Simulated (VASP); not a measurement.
**VASP 6.6.1 run: BaScO2F**

INCAR

```
ISMEAR = 0
NELM = 120
GGA = PE
LDAUJ = 0 0 0 0
ENCUT = 520
ISIF = 2
EDIFF = 1E-7
LDAUU = 0 3.0 0 0
NSW = 0
SIGMA = 0.3
NBANDS = 28
IBRION = -1
LMAXMIX = 4
PREC = Accurate
LWAVE = .FALSE.
LREAL = .FALSE.
LDAU = .TRUE.
LCHARG = .FALSE.
LASPH = .TRUE.
LDAUTYPE = 2
LDAUL = -1 2 -1 -1
```

KPOINTS

```
KPOINTS created by Atomic Simulation Environment
0
Gamma
6 6 6
0 0 0
```

POSCAR

```
Ba Sc O  F
 1.0000000000000000
     4.3396768799999998    0.0000000000000000    0.0000000000000000
     0.0000000000000000    4.3396768799999998    0.0000000000000000
     0.0000000000000000    0.0000000000000000    4.3372544223000000
 Ba  Sc  O   F
   1   1   2   1
Cartesian
  2.1698384399999999  2.1698384399999999  2.1686272111500005
  0.0000000000000000  0.0000000000000000  0.0000000000000000
  2.1698384399999999  0.0000000000000000  0.0000000000000000
  0.0000000000000000  2.1698384399999999  0.0000000000000000
  0.0000000000000000  0.0000000000000000  2.1686272111500005
```

The recommended PBE PAW datasets give the neutral cell 40 valence electrons.

Command

```
mpirun -np 1 vasp_std
```

OSZICAR

```
N       E                     dE             d eps       ncg     rms          rms(c)
DAV:   1     0.474746333186E+03    0.47475E+03   -0.19024E+04  2248   0.143E+03
DAV:   2     0.761447377905E+01   -0.46713E+03   -0.45186E+03  2772   0.438E+02
DAV:   3    -0.417157078387E+02   -0.49330E+02   -0.48560E+02  3384   0.147E+02
DAV:   4    -0.435377291770E+02   -0.18220E+01   -0.18162E+01  3576   0.271E+01
DAV:   5    -0.435729997759E+02   -0.35271E-01   -0.35235E-01  3164   0.301E+00    0.164E+01
DAV:   6    -0.357228534272E+02    0.78501E+01   -0.42719E+01  3672   0.452E+01    0.718E+00
DAV:   7    -0.354988767109E+02    0.22398E+00   -0.26102E+00  3256   0.918E+00    0.358E+00
DAV:   8    -0.353932207247E+02    0.10566E+00   -0.76684E-01  3624   0.737E+00    0.851E-01
DAV:   9    -0.353845780113E+02    0.86427E-02   -0.46653E-02  3276   0.139E+00    0.439E-01
DAV:  10    -0.353849917776E+02   -0.41377E-03   -0.17195E-02  3616   0.129E+00    0.102E-01
DAV:  11    -0.353853120927E+02   -0.32032E-03   -0.93914E-04  3436   0.246E-01    0.513E-02
DAV:  12    -0.353854153120E+02   -0.10322E-03   -0.37660E-04  3316   0.144E-01    0.297E-02
DAV:  13    -0.353853986413E+02    0.16671E-04   -0.17702E-04  3500   0.982E-02    0.815E-03
DAV:  14    -0.353853978516E+02    0.78974E-06   -0.20226E-05  3628   0.336E-02    0.461E-03
DAV:  15    -0.353853976028E+02    0.24879E-06   -0.46177E-06  3432   0.147E-02    0.142E-03
DAV:  16    -0.353853976321E+02   -0.29315E-07   -0.19614E-07  2216   0.348E-03
   1 F= -.35385398E+02 E0= -.35385398E+02  d E =-.137797E-10
```

From OUTCAR

```
k-points           NKPTS =     40   k-points in BZ     NKDIM =     40   number of bands    NBANDS=     28

   NELECT =      40.0000    total number of electrons

   dimension x,y,z NGX =    32 NGY =   32 NGZ =   32
   dimension x,y,z NGXF=    64 NGYF=   64 NGZF=   64

  energy-cutoff  :      520.00
  volume of cell :       81.68
      direct lattice vectors                 reciprocal lattice vectors
     4.339676880  0.000000000  0.000000000     0.230431903  0.000000000  0.000000000
     0.000000000  4.339676880  0.000000000     0.000000000  0.230431903  0.000000000
     0.000000000  0.000000000  4.337254422     0.000000000  0.000000000  0.230560604

 k-points in reciprocal lattice and weights: KPOINTS created by Atomic Simulation Env
   0.00000000  0.00000000  0.00000000       0.005
   0.16666667  0.00000000  0.00000000       0.019
   0.33333333  0.00000000  0.00000000       0.019
   0.50000000  0.00000000  0.00000000       0.009
   0.16666667  0.16666667  0.00000000       0.019
   0.33333333  0.16666667  0.00000000       0.037
   0.50000000  0.16666667  0.00000000       0.019
   0.33333333  0.33333333  0.00000000       0.019
   ...

 E-fermi :   3.7995

 k-point     1 :       0.0000    0.0000    0.0000
  band No.  band energies     occupation
      1     -46.8187      2.00000
      2     -25.6419      2.00000
      3     -25.2925      2.00000
      4     -25.2925      2.00000
      5     -24.1671      2.00000
      6     -21.5299      2.00000
      7     -13.5697      2.00000
      8     -13.1891      2.00000
      9      -9.3332      2.00000
     10      -9.3332      2.00000
     11      -9.0964      2.00000
     12      -3.2236      2.00000
     13      -2.7639      2.00000
     14      -2.7639      2.00000
     15       0.7824      2.00000
     16       0.7824      2.00000
     17       1.3642      2.00000
     18       1.5103      2.00000
     19       2.0710      2.00000
     20       2.0710      2.00000
     21       5.5211      0.00000
     22       5.7671      0.00000
     23       5.7671      0.00000
     24       5.9380      0.00000
     25       5.9761      0.00000
     26       6.8182      0.00000
     27       7.6409      0.00000
     28       7.9182      0.00000

 k-point     2 :       0.1667    0.0000    0.0000
  band No.  band energies     occupation
      1     -46.8185      2.00000
      2     -25.6415      2.00000
      3     -25.3080      2.00000
      4     -25.2921      2.00000
      5     -24.1536      2.00000
      6     -21.5393      2.00000
      7     -13.5269      2.00000
      8     -13.1768      2.00000
      9      -9.3189      2.00000
     10      -9.3146      2.00000
     11      -9.0815      2.00000
     12      -3.2290      2.00000
     13      -2.8349      2.00000
     14      -2.8335      2.00000
     15       0.5018      2.00000
     16       0.8220      2.00000
     17       1.2635      2.00000
     18       1.3400      2.00000
     19       1.6668      2.00000
     20       1.8847      2.00000
     21       5.8479      0.00000
     22       5.8734      0.00000
     23       6.1337      0.00000
     24       6.2884      0.00000
     25       6.3452      0.00000
     26       7.1882      0.00000
     27       7.7212      0.00000
     28       8.3363      0.00000

 ...

  Total       -3.3307442     -3.3307442     -3.1130720      0.0000000     -0.0000000      0.0000000
  in kB      -65.3314315    -65.3314315    -61.0618648      0.0000000     -0.0000000      0.0000000
  external PRESSURE =     -63.9082426 kB  Pullay stress =       0.0000000 kB

 POSITION                                       TOTAL-FORCE (eV/Angst)
 -----------------------------------------------------------------------------------
      2.16984      2.16984      2.16863         0.000000      0.000000      0.000000
      0.00000      0.00000      0.00000         0.000000      0.000000      0.000000
      2.16984      0.00000      0.00000         0.000000      0.000000      0.000000
      0.00000      2.16984      0.00000         0.000000      0.000000      0.000000
      0.00000      0.00000      2.16863         0.000000      0.000000      0.000000
 -----------------------------------------------------------------------------------
    total drift:                                0.000000      0.000000     -0.000000

  FREE ENERGIE OF THE ION-ELECTRON SYSTEM (eV)
  ---------------------------------------------------
  free  energy   TOTEN  =       -35.3853976321 eV

  energy  without entropy=      -35.3853976321  energy(sigma->0) =      -35.38539763
```

It converged. Results: gap between bands v and c on the k mesh 3.02 eV; least direct gap on the k mesh 3.45 eV; pressure -6.4 GPa. Band v is the last that the valence electrons fill when counted band by band, and c is the next.

On sound settings PBE gives a gap of 2.78 eV on its mesh and a pressure of -8.6 GPa for the intended cell.

The run took about 70 s on one core of a shared host (Intel Xeon Platinum 8488C) and held 0.23 GiB at most.
